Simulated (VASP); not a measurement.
# RbLuSe2 in VASP: further runs, part 2 of 2

VASP 6.6.1. Earlier steps stand in the parts before.

## (4) Single point, PBEsol

This run uses another cell than the first one, of 28.02 Å³/atom.

File INCAR:

```
  ALGO = Normal
  EDIFF = 1E-7
  ENCUT = 520
  GGA = PS
  ISIF = 2
  ISMEAR = 0
  LASPH = True
  LCHARG = False
  LREAL = False
  LWAVE = False
  NBANDS = 31
  NELM = 100
  PREC = Accurate
  SIGMA = 0.01
```

File KPOINTS:

```
k-points
0
Gamma
  6 6 6
```

File POSCAR:

```
RbLuSe2
1.0
    2.0358386261      1.1753919788      7.8054131066
   -2.0358386261      1.1753919788      7.8054131066
    0.0000000000     -2.3507839576      7.8054131066
Rb Lu Se
1 1 2
Direct
    0.0000000000      0.0000000000      0.0000000000
    0.5000000000      0.5000000000      0.5000000000
    0.2318221255      0.2318221255      0.2318221255
    0.7681778745      0.7681778745      0.7681778745
```

Potentials or basis: VASP PAW PBE potentials, release 64 (Rb_sv, Lu, Se).

Started as:

```console
> cat potpaw_PBE.64/Rb_sv/POTCAR potpaw_PBE.64/Lu/POTCAR potpaw_PBE.64/Se/POTCAR > POTCAR
> mpirun -np 1 vasp_std > vasp.out
```

OUTCAR:

```text
EDIFF = 1E-7
   ENCUT = 520
   GGA = PS
   ISIF = 2
   ISMEAR = 0
   LASPH = True
   LREAL = False
   NELM = 100
   PREC = Accurate

 ion  position               nearest neighbor table
   1  0.000  0.000  0.000-   4 3.34   3 3.34   4 3.34   4 3.34   3 3.34   3 3.34   2 4.56   2 4.56
                             2 4.56   2 4.56   2 4.56   2 4.56
   2  0.500  0.500  0.500-   3 2.80   4 2.80   3 2.80   3 2.80   4 2.80   4 2.80   1 4.56   1 4.56
                             1 4.56   1 4.56   1 4.56   1 4.56
   3  0.232  0.232  0.232-   2 2.80   2 2.80   2 2.80   1 3.34   1 3.34   1 3.34
   4  0.768  0.768  0.768-   2 2.80   2 2.80   2 2.80   1 3.34   1 3.34   1 3.34

  LATTYP: Found a trigonal (rhomboedric) cell.
 ALAT       =     8.1517273617
 COS(alpha) =     0.8752566498

  Lattice vectors:

 A1 = (   2.0358386261,   1.1753919788,   7.8054131066)
 A2 = (  -2.0358386261,   1.1753919788,   7.8054131066)
 A3 = (   0.0000000000,  -2.3507839576,   7.8054131066)

Analysis of symmetry for initial positions (statically):
=====================================================================
 Subroutine PRICEL returns:
 Original cell was already a primitive cell.

[... 175 lines left out ...]

 val. band max:        1.7783125492   @ k =   0.0000   0.0000   0.0000
 cond. band min:       3.4771129666   @ k =   0.5000   0.5000  -0.0000
 fundamental gap:      1.6988004174
 Fermi energy:         1.9645227006

 k-point     1 :       0.0000    0.0000    0.0000
  band No.  band energies     occupation
      1     -53.7123      2.00000
      2     -24.5194      2.00000
      3     -24.4294      2.00000
      4     -24.3515      2.00000
      5     -24.3515      2.00000
      6     -10.5283      2.00000
[... 805 lines left out ...]
     30       8.0065      0.00000
     31       8.1093      0.00000

 [... further k-points ...]

------------------------ aborting loop because EDIFF is reached ----------------------------------------

  FORCE on cell =-STRESS in cart. coord.  units (eV):
  Direction    XX          YY          ZZ          XY          YZ          ZX
  --------------------------------------------------------------------------------------
  -------------------------------------------------------------------------------------
  Total        0.5979356      0.5979356      0.5809340     -0.0000000      0.0000000      0.0000000
  in kB        8.5485366      8.5485366      8.3054684     -0.0000000      0.0000000      0.0000000
  external PRESSURE =       8.4675138 kB  Pullay stress =       0.0000000 kB

 VOLUME and BASIS-vectors are now :
 -----------------------------------------------------------------------------
  energy-cutoff  :      520.00
  volume of cell :      112.07
      direct lattice vectors                 reciprocal lattice vectors
     2.035838626  1.175391979  7.805413107     0.245599034  0.141796668  0.042705406
    -2.035838626  1.175391979  7.805413107    -0.245599034  0.141796668  0.042705406
     0.000000000 -2.350783958  7.805413107     0.000000000 -0.283593337  0.042705406

 POSITION                                       TOTAL-FORCE (eV/Angst)
 -----------------------------------------------------------------------------------
      0.00000      0.00000      0.00000         0.000000     -0.000000      0.000000
      0.00000      0.00000     11.70812        -0.000000     -0.000000      0.000000
      0.00000      0.00000      5.42840        -0.000000     -0.000000      0.021233
      0.00000      0.00000     17.98784        -0.000000      0.000000     -0.021233
 -----------------------------------------------------------------------------------
    total drift:                                0.000000      0.000000     -0.000000

  FREE ENERGIE OF THE ION-ELECTRON SYSTEM (eV)
  ---------------------------------------------------
  free  energy   TOTEN  =       -20.3997200321 eV

  energy  without entropy=      -20.3997200321  energy(sigma->0) =      -20.39972003
```

stdout:

```text
POSCAR found type information on POSCAR RbLuSe
 POSCAR found :  3 types and       4 ions
 scaLAPACK will be used
 -----------------------------------------------------------------------------
|                                                                             |
|                                                                             |
|     You enforced a specific xc type in the INCAR file but a different       |
|     I HOPE YOU KNOW WHAT YOU ARE DOING!                                     |
|                                                                             |
 -----------------------------------------------------------------------------

 LDA part: xc-table for (Slater+PW92), standard interpolation
 POSCAR, INCAR and KPOINTS ok, starting setup
 FFT: planning ... GRIDC
 FFT: planning ... GRID_SOFT
 FFT: planning ... GRID
 WAVECAR not read
 entering main loop
```

It took 13 min on 1 thread of Oxide Virtual Turin-like, shared host; peak memory 0.56 GiB.

Results:

| Item | Value |
| --- | --- |
| Free energy | -20.3997 eV |
| Pressure | 0.8 GPa |
| Largest force | 0.021 eV/Å |
| Band gap on the k mesh | 1.70 eV (least direct gap 2.56 eV) |

Forces on the atoms (eV/Å):
```
Rb   0.000  0.000  0.000
Lu   0.000  0.000  0.000
Se   0.000  0.000  0.021
Se   0.000  0.000 -0.021
```

Levels at points of the mesh, in eV from the valence-band top:
```csv
k point,band 20,band 21,band 22,band 23,band 24,band 25,band 26,band 27
"(0.00, 0.00, 0.00)",-1.77,-0.39,0.00,0.00,2.56,3.01,3.14,3.14
"(0.50, 0.00, 0.00)",-1.60,-1.56,-1.53,-1.08,2.16,3.77,4.55,4.94
"(0.50, 0.50, 0.00)",-1.91,-1.67,-1.03,-0.95,1.70,3.97,4.88,4.89
"(0.50, 0.50, 0.50)",-1.72,-1.39,-0.13,-0.13,3.06,3.20,3.20,3.74
```

Caveat: the PAW data sets were made with another functional, which shifts forces and pressure a little; spin-orbit coupling is left out, which moves the levels of the heavy elements. A k mesh can miss the band edges.

## (5) Summary

```csv
cell,gap on the mesh (eV),pressure (GPa),largest force (eV/Å)
"a = 8.176, b = 8.198, c = 8.204 Å, angles 29.0, 28.9, 28.9°, 4 atoms, atomic positions A",1.73,0.2,0.02
"a = 8.210, b = 8.187, c = 8.181 Å, angles 28.9, 29.0, 28.9°, 4 atoms, atomic positions B",1.73,0.2,0.02
"a = 8.152 Å, angles 28.9°, 4 atoms, atomic positions C",1.70,0.8,0.02
```

Alike in all rows: task single point; level PBEsol; potentials or basis VASP PAW PBE potentials, release 64 (Rb_sv, Lu, Se); no spin polarisation; k mesh 6 × 6 × 6; cutoff (eV) 520; smearing gaussian 0.01 eV.

Caveats: the PAW data sets were made with another functional, which shifts forces and pressure a little; spin-orbit coupling is left out, which moves the levels of the heavy elements.

Total energies depend on the potentials used, so only differences within one code and one set of settings carry meaning.
